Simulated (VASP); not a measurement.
# LuSb (Fm-3m) in VASP: vibrations by perturbation theory with PBEsol

Aim: the vibrations by perturbation theory of LuSb with PBEsol.

Everything below comes from runs of VASP 6.6.1. Logs are shortened: lines on timing, memory, paths and dates and some standing lists are left out, and cuts for length are marked.

### Step 1. The cell of the first run

It takes space group Fm-3m (No. 225, cubic). The conventional cell has a = 5.996 Å, b = 5.996 Å, c = 5.996 Å, α = 90.00°, β = 90.00°, γ = 90.00°. Lu (site symmetry m-3m) has 6 Sb at 3.00 Å within 3.9 Å. Within 3.9 Å of Sb (site symmetry m-3m) lie 6 Lu at 3.00 Å.

### Step 2. Vibrations by perturbation theory, PBEsol

INCAR reads:

```
PREC     = Accurate       # precision mode
ENCUT    = 520            # plane-wave cutoff, eV
EDIFF    = 1E-8           # SCF threshold, eV
ISMEAR   = -1             # smearing method
SIGMA    = 0.15           # smearing width, eV
LREAL    = False          # projectors in reciprocal space
LASPH    = True           # aspherical terms in the spheres
NELM     = 80             # most SCF steps
ALGO     = Normal         # electronic algorithm
ISIF     = 2              # what is computed and relaxed
LWAVE    = False          # write WAVECAR
LCHARG   = False          # write CHGCAR
GGA      = PS             # functional
IBRION   = 8              # ionic algorithm
NSW      = 1              # ionic steps
```

KPOINTS reads:

```
Automatic mesh
0
Gamma
  12 12 12
```

POSCAR reads:

```
LuSb
1.0
    0.0000000000      2.9978880274      2.9978880274
    2.9978880274      0.0000000000      2.9978880274
    2.9978880274      2.9978880274      0.0000000000
Lu Sb
1 1
Direct
    0.0000000000      0.0000000000      0.0000000000
    0.5000000000      0.5000000000      0.5000000000
```

Potentials or basis: VASP PAW PBE potentials, release 64 (Lu, Sb).

Command:

```console
$ cat potpaw_PBE.64/Lu/POTCAR potpaw_PBE.64/Sb/POTCAR > POTCAR
$ mpirun -np 1 vasp_std > vasp.out
```

OUTCAR:

```text
PREC = Accurate
   ENCUT = 520
   EDIFF = 1E-8
   ISMEAR = -1
   LREAL = False
   LASPH = True
   NELM = 80
   ISIF = 2
   GGA = PS
   IBRION = 8
   NSW = 1

 ion  position               nearest neighbor table
   1  0.000  0.000  0.000-   2 3.00   2 3.00   2 3.00   2 3.00   2 3.00   2 3.00
   2  0.500  0.500  0.500-   1 3.00   1 3.00   1 3.00   1 3.00   1 3.00   1 3.00

  LATTYP: Found a face centered cubic cell.
 ALAT       =     5.9957760548

  Lattice vectors:

 A1 = (   0.0000000000,   2.9978880274,   2.9978880274)
 A2 = (   2.9978880274,   0.0000000000,   2.9978880274)
 A3 = (   2.9978880274,   2.9978880274,   0.0000000000)

Analysis of symmetry for initial positions (statically):
=====================================================================
 Subroutine PRICEL returns:
 Original cell was already a primitive cell.

 Routine SETGRP: Setting up the symmetry group for a
 face centered cubic supercell.

 Subroutine GETGRP returns: Found 48 space group operations
 (whereof 48 operations were pure point group operations)
 out of a pool of 48 trial point group operations.

The static configuration has the point symmetry O_h .

Analysis of symmetry for dynamics (positions and initial velocities):
=====================================================================
 Subroutine PRICEL returns:
 Original cell was already a primitive cell.

 Routine SETGRP: Setting up the symmetry group for a
 face centered cubic supercell.

 Subroutine GETGRP returns: Found 48 space group operations
 (whereof 48 operations were pure point group operations)
 out of a pool of 48 trial point group operations.

The dynamic configuration has the point symmetry O_h .

 Subroutine INISYM returns: Found 48 space group operations
 (whereof 48 operations are pure point group operations),
 and found     1 'primitive' translations

----------------------------------------------------------------------------------------

[... 686 lines left out ...]
  external PRESSURE =       2.4399232 kB  Pullay stress =       0.0000000 kB

 VOLUME and BASIS-vectors are now :
 -----------------------------------------------------------------------------
  energy-cutoff  :      520.00
  volume of cell :       53.89
      direct lattice vectors                 reciprocal lattice vectors
     0.000000000  2.997888027  2.997888027    -0.166784081  0.166784081  0.166784081
     2.997888027  0.000000000  2.997888027     0.166784081 -0.166784081  0.166784081
     2.997888027  2.997888027  0.000000000     0.166784081  0.166784081 -0.166784081

 POSITION                                       TOTAL-FORCE (eV/Angst)
 -----------------------------------------------------------------------------------
      0.00000      0.00000      0.00000        -0.000000     -0.000000     -0.000000
      2.99789      2.99789      2.99789         0.000000      0.000000      0.000000
 -----------------------------------------------------------------------------------
    total drift:                                0.000000     -0.000000     -0.000000

  FREE ENERGIE OF THE ION-ELECTRON SYSTEM (eV)
  ---------------------------------------------------
  free  energy   TOTEN  =       -11.5615304934 eV

  energy  without entropy=      -11.5359444152  energy(sigma->0) =      -11.54873745

[... ionic steps 2 to 3 ...]

--------------------------------------- Ionic step        4  -------------------------------------------

------------------------ aborting loop because EDIFF is reached ----------------------------------------

[... ionic steps 5 to 6 ...]

--------------------------------------- Ionic step        7  -------------------------------------------

 Free energy of the ion-electron system (eV)
  ---------------------------------------------------
  ---------------------------------------------------
  free energy    TOTEN  =        -0.02788285 eV

  energy without entropy =       -0.02788285

------------------------ aborting loop because EDIFF is reached ----------------------------------------

 INTERNAL STRAIN TENSOR  FOR ION    2  DIRECTION 1   (eV/Angst):
 -----------------------------------------------------------------------------
    -0.00781 -0.00000  0.00000
    -0.00000  0.00393  0.00000
    -0.00000  0.00000  0.00393

 INTERNAL STRAIN TENSOR FOR ION    2 for displacements in x,y,z  (eV/Angst):
          X           Y           Z          XY          YZ          ZX
  --------------------------------------------------------------------------------
  x     0.00000     0.00000     0.00000     0.00000     0.00000     0.00000
  y     0.00000     0.00000     0.00000     0.00000     0.00000     0.00000
  z     0.00000     0.00000     0.00000     0.00000     0.00000     0.00000

 SECOND DERIVATIVES (NOT SYMMETRIZED)
 ------------------------------------
               1X          1Y          1Z          2X          2Y          2Z
  1X    -5.805000    0.000000    0.000000    5.805000    0.000000    0.000000
  1Y     0.000000   -5.805000    0.000000    0.000000    5.805000    0.000000
  1Z     0.000000    0.000000   -5.805000    0.000000    0.000000    5.805000
  2X     5.803443    0.000000    0.000000   -5.803443    0.000000    0.000000
  2Y     0.000000    5.803443    0.000000    0.000000   -5.803443    0.000000
  2Z     0.000000    0.000000    5.803443    0.000000    0.000000   -5.803443

 Eigenvectors and eigenvalues of the dynamical matrix
 ----------------------------------------------------

   1 f  =    4.445045 THz    27.929040 2PiTHz  148.270736 cm-1    18.383220 meV
             X         Y         Z           dx          dy          dz
      0.000000  0.000000  0.000000    -0.000000    0.640616    0.000000
      2.997888  2.997888  2.997888     0.000000   -0.767862    0.000000
[... 21 lines left out ...]
   6 f/i=    0.000293 THz     0.001843 2PiTHz    0.009784 cm-1     0.001213 meV
             X         Y         Z           dx          dy          dz
      0.000000  0.000000  0.000000    -0.008870   -0.199160    0.741531
      2.997888  2.997888  2.997888    -0.007400   -0.166156    0.618648

--------------------------------------------------------------------------------------------------------

 ELASTIC MODULI CONTR FROM IONIC RELAXATION (kBar)
 Direction    XX          YY          ZZ          XY          YZ          ZX
 --------------------------------------------------------------------------------
 XX           0.0000      0.0000      0.0000      0.0000      0.0000      0.0000
 YY           0.0000      0.0000      0.0000      0.0000      0.0000      0.0000
 ZZ           0.0000      0.0000      0.0000      0.0000      0.0000      0.0000
 XY           0.0000      0.0000      0.0000      0.0000      0.0000      0.0000
 YZ           0.0000      0.0000      0.0000      0.0000      0.0000      0.0000
 ZX           0.0000      0.0000      0.0000      0.0000      0.0000      0.0000
 --------------------------------------------------------------------------------
```

Run time: 28 min. Hardware: 1 thread of Intel Xeon Platinum 8175M at 2.50GHz (Skylake/Cascade Lake), shared host; peak memory 0.52 GiB.

What came out:

```yaml
Highest_phonon_frequency_at_Γ: 148 cm⁻¹
```

Phonon frequencies in cm⁻¹ (negative: imaginary):
| q point | frequencies |
| --- | --- |
| (0.000, 0.000, 0.000) | 0 0 0 148 148 148 |

Caveat: the PAW data sets were made with another functional, which shifts forces and pressure a little; spin-orbit coupling is left out, which moves the levels of the heavy elements.
